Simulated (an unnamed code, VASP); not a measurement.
# TiSeS: VASP beside the unnamed code, part 2 of 2

One calculation is typed for both programs; each brings its own data sets. How far apart do they land? Of the first pair: The structure shown is the start of the unnamed-code relaxation below; VASP solves that cell, so the two are compared at the walk's first step.

VASP 6.6.1 and the unnamed code.

So far: The starting structure; the unnamed code: relaxation, revPBE; VASP: single point, revPBE, start cell, pair 1.

**3. VASP: single point, revPBE, start cell, pair 1 (continued)**

Level of this step: revPBE, no spin polarisation; plane waves and PAW (Se, Ti_sv, S) (VASP).

Numbers of over 12 decimals in the logs are rounded to 6 here.

OUTCAR, selected parts (step 3):

```text
ion  position               nearest neighbor table
   1  0.667  0.333  0.271-   2 2.47   2 2.47   2 2.47
   2  0.333  0.667  0.321-   3 2.47   3 2.47   1 2.47   3 2.47   1 2.47   1 2.47
   3  0.000  0.000  0.371-   2 2.47   2 2.47   2 2.47

  LATTYP: Found a hexagonal cell.
 ALAT       =     3.4166600000
 C/A-ratio  =     8.6991485837

 Subroutine GETGRP returns: Found  6 space group operations
 (whereof  6 operations were pure point group operations)

The static configuration has the point symmetry C_3v.

 Found     10 irreducible k-points:

   k-points           NKPTS =     10   k-points in BZ     NKDIM =     10   number of bands    NBANDS=     18

   dimension x,y,z NGX =    24 NGY =   24 NGZ =  196
   dimension x,y,z NGXF=    48 NGYF=   48 NGZF=  392

   ENCUT  =  400.0 eV  29.40 Ry    5.42 a.u.   5.57  5.57 48.47*2*pi/ulx,y,z

   NELECT =      24.0000    total number of electrons

 k-points in reciprocal lattice and weights: Automatic mesh
   0.00000000  0.00000000  0.00000000       0.016
   0.12500000 -0.00000000  0.00000000       0.094
   0.25000000 -0.00000000  0.00000000       0.094
   0.37500000 -0.00000000  0.00000000       0.094
   0.50000000 -0.00000000  0.00000000       0.047
   0.12500000  0.12500000  0.00000000       0.094
   0.25000000  0.12500000  0.00000000       0.188
   0.37500000  0.12500000  0.00000000       0.188
   0.25000000  0.25000000  0.00000000       0.094
   0.37500000  0.25000000  0.00000000       0.094

 dipolmoment           0.000000      0.000000      0.036914 electrons x Angstroem

 average (electrostatic) potential at core
       1 -61.3927       2 -85.0785       3 -94.4418

 E-fermi :  -3.2858

 k-point     1 :       0.0000    0.0000    0.0000
  band No.  band energies     occupation
    ...
      6     -15.8010      2.00000
      7      -7.9686      2.00000
      8      -5.7382      2.00000
      9      -5.7382      2.00000
     10      -4.7653      2.00000
     11      -2.9325      0.00171
     12      -2.9325      0.00171
     13      -2.7572      0.00005
     14      -2.7572      0.00005
     15      -2.3069      0.00000
    ...

 k-point     2 :       0.1250   -0.0000    0.0000
  band No.  band energies     occupation
    ...
      8      -6.3180      2.00000
      9      -5.6870      2.00000
     10      -4.4006      2.00000
     11      -4.2966      2.00000
     12      -3.6896      1.99938
     13      -2.6371      0.00000
     14      -2.0700      0.00000
     15      -1.9012      0.00000
     16      -0.1676      0.00000
     17       0.3349      0.00000
    ...

 k-point     3 :       0.2500   -0.0000    0.0000
  band No.  band energies     occupation
    ...
      8      -7.0546      2.00000
      9      -6.1232      2.00000
     10      -5.6364      2.00000
     11      -4.3702      2.00000
     12      -4.2746      2.00000
     13      -2.9206      0.00135
     14      -1.7058      0.00000
     15      -1.5561      0.00000
     16      -0.3904      0.00000
     17       0.2240      0.00000
    ...

  Total        2.2690992      2.2690987      1.5584602     -0.0000000      0.0000000      0.0000000
  in kB       12.0990551     12.0990522      8.3098597     -0.0000000      0.0000000      0.0000000
  external PRESSURE =      10.8359890 kB  Pullay stress =       0.0000000 kB

  energy-cutoff  :      400.00
  volume of cell :      300.48
      direct lattice vectors                 reciprocal lattice vectors
     3.416660000  0.000000000  0.000000000     0.292683498  0.168980917  0.000000000
    -1.708330000  2.958914000  0.000000000     0.000000000  0.337961833  0.000000000
     0.000000000  0.000000000 29.722033000     0.000000000  0.000000000  0.033645074

 POSITION                                       TOTAL-FORCE (eV/Angst)
 -----------------------------------------------------------------------------------
      1.70833      0.98631      8.05171         0.000000      0.000000     -1.607969
     -0.00000      1.97261      9.53222        -0.000000     -0.000000      2.093842
      0.00000      0.00000     11.01273         0.000000     -0.000000     -0.485872
 -----------------------------------------------------------------------------------
    total drift:                                0.000000     -0.001351     -0.001356

  FREE ENERGIE OF THE ION-ELECTRON SYSTEM (eV)
  ---------------------------------------------------
  free  energy   TOTEN  =       -18.0551021498 eV

  energy  without entropy=      -18.0486326005  energy(sigma->0) =      -18.05186738

 vacuum level on the upper side and lower side of the slab         2.477         1.817

 total charge
# of ion       s       p       d       tot
------------------------------------------
    1        1.471   2.427   0.041   3.940
    2        2.187   6.190   1.833  10.209
    3        1.360   2.355   0.000   3.715
--------------------------------------------------
tot          5.018  10.972   1.874  17.864

[... 3 further parts left out ...]
```

This run has no spin polarisation, so a moment on Ti, if there is one, isn't seen.

**4. Side by side**

Known differences besides the potentials themselves: the unnamed code cuts the interaction across the vacuum, VASP repeats the sheet with a dipole correction (LDIPOL); the data sets hold 34 valence electrons in the unnamed code (on its default PAW (the set named soft_2) files) and 24 in VASP; the cutoff is 420 eV in the unnamed code and 400 eV in VASP; the unnamed code makes its cores anew for this functional, VASP keeps those of its PBE data sets. Total energies have different zeros and are not compared.

Forces (eV/Å; atoms numbered as in POSCAR):

```tsv
atom	unnamed code x, y, z	VASP x, y, z
Se1	0.000, 0.000, -1.582	0.000, 0.000, -1.608
Ti2	0.000, 0.000, 2.080	0.000, 0.000, 2.094
S3	0.000, 0.000, -0.498	0.000, 0.000, -0.486
```

The forces differ by 11 meV/Å r.m.s., which is 1.2 % of the r.m.s. force of 0.895 eV/Å (both taken over all components). Where the cell holds vacuum, a pressure given here is an average over it and none of the material.

**5. The unnamed code: relaxation, revPBE**

This run makes the geometry at which the two programs are then compared.

The structure compared here is the end of the unnamed-code relaxation.

This is the run of step 2 again, met here at its other cell.

**6. VASP: single point, revPBE, relaxed cell, pair 2**

The same cell, functional, mesh and smearing now go to VASP, with its own data sets.

File INCAR:

```
SYSTEM = TiSeS
PREC = Accurate
ENCUT = 400
EDIFF = 1E-06
NELM = 120
ISMEAR = -1
SIGMA = 0.05
LREAL = .FALSE.
ALGO = Normal
GGA = RE
NBANDS = 18
LASPH = .TRUE.
LORBIT = 11
LWAVE = .FALSE.
LCHARG = .FALSE.
ISIF = 2
LDIPOL = .TRUE.
IDIPOL = 3
DIPOL = 0.5 0.5 0.321
LVHAR = .TRUE.
GGA_COMPAT = .FALSE.
NELMDL = -8
```

File POSCAR:

```
TiSeS
1.0
    3.5020631790      0.0000000000      0.0000000000
   -1.7510315895      3.0328756787      0.0000000000
    0.0000000000      0.0000000000     29.7220332489
Se Ti S
1 1 1
Direct
    0.6666666667      0.3333333333      0.2691021523
    0.3333333333      0.6666666667      0.3239643841
    0.0000000000      0.0000000000      0.3690702784
```

File KPOINTS:

```
Automatic mesh
0
Gamma
8 8 1
0 0 0
```

Potentials, in the order of the species: Se, Ti_sv and S (PBE family, release 64).

Run with:

```
mpirun -np 1 vasp_std
```

What it wrote:

```text
[banner, memory and clock lines left out]
running    1 mpi-ranks, on    1 nodes
[...]
[... a notice as in an earlier step ...]

 LDA part: xc-table for (Slater+PW92), standard interpolation
 POSCAR, INCAR and KPOINTS ok, starting setup
[...]
entering main loop
       N       E                     dE             d eps       ncg     rms          rms(c)
DAV:   1     0.154126246708E+03    0.15413E+03   -0.96595E+03   440   0.825E+02
DAV:   2     0.125973704177E+01   -0.15287E+03   -0.14910E+03   500   0.222E+02
DAV:   3    -0.209132811363E+02   -0.22173E+02   -0.22059E+02   628   0.785E+01
DAV:   4    -0.218014071749E+02   -0.88813E+00   -0.88665E+00   520   0.155E+01
[...]
DAV:  27    -0.182590010457E+02   -0.41127E-05   -0.13934E-07   324   0.177E-03    0.275E-04
DAV:  28    -0.182590027746E+02   -0.17289E-05   -0.39373E-08   290   0.103E-03    0.458E-04
DAV:  29    -0.182590037695E+02   -0.99493E-06   -0.18247E-08   264   0.472E-04
   1 F= -.18259004E+02 E0= -.18255469E+02  d E =-.706887E-02
```

Hardware: 1 MPI rank of Intel Xeon 6975P-C (Granite Rapids), shared host.

From OUTCAR (step 6):

```text
  Total       -0.0494596     -0.0494596     -0.0266480     -0.0000000      0.0000000      0.0000000
  in kB       -0.2510176     -0.2510176     -0.1352439     -0.0000000      0.0000000      0.0000000
  external PRESSURE =      -0.2124264 kB  Pullay stress =       0.0000000 kB

 POSITION                                       TOTAL-FORCE (eV/Angst)
 -----------------------------------------------------------------------------------
      1.75103      1.01096      7.99826         0.000000     -0.000000     -0.022665
     -0.00000      2.02192      9.62888         0.000000      0.000000     -0.000819
      0.00000      0.00000     10.96952        -0.000000     -0.000000      0.023485
 -----------------------------------------------------------------------------------
    total drift:                                0.000000     -0.000000      0.000243

  FREE ENERGIE OF THE ION-ELECTRON SYSTEM (eV)
  ---------------------------------------------------
  free  energy   TOTEN  =       -18.2590037695 eV

  energy  without entropy=      -18.2519349041  energy(sigma->0) =      -18.25546934

[... 1 part as in an earlier step ...]

[... 2 further parts left out ...]
[key lines of the parts left out:]
E-fermi :  -3.2993
```

**7. Differences**

What differs besides the data sets and the points named for the pairs above, as far as they apply: the data sets hold 34 valence electrons in the unnamed code (on its default PAW (the set named soft_2) files) and 24 in VASP. Total energies have different zeros and are not compared.

The largest component of a force difference here is 17 meV/Å. Where the cell holds vacuum, a pressure given here is an average over it and none of the material.

**8. What came out**

| Item | Value |
| --- | --- |
| r.m.s. force difference (single point, revPBE, start cell, pair 1) | 1.2 % of the r.m.s. force |
| r.m.s. force difference (single point, revPBE, relaxed cell, pair 2) | 8.1 meV/Å |

What this shows: The r.m.s. force difference is 8.1 meV/Å (single point, revPBE, relaxed cell, pair 2), within the 12 meV/Å picked in this series as the mark of a large difference. The data sets hold unlike numbers of valence electrons (34 in the unnamed code and 24 in VASP), so part of the differences may come from the potentials. How closely two codes agree says nothing of how well the functional describes the real material.

[Lines on the potential files, build, host, timing and source positions are cut from VASP's logs without a mark.]

[Logs are printed without paths, hosts, clocks, repeated set-up lines and the standing remarks that a program may print on its own settings, such as how far it seeks lower states.]

[Hosts, paths, dates, database ids (printed as entryN), source tags and the programs' standing remarks are cut or masked in the printed files.]

[VASP runs that did not converge can be left out without a line of their own.]
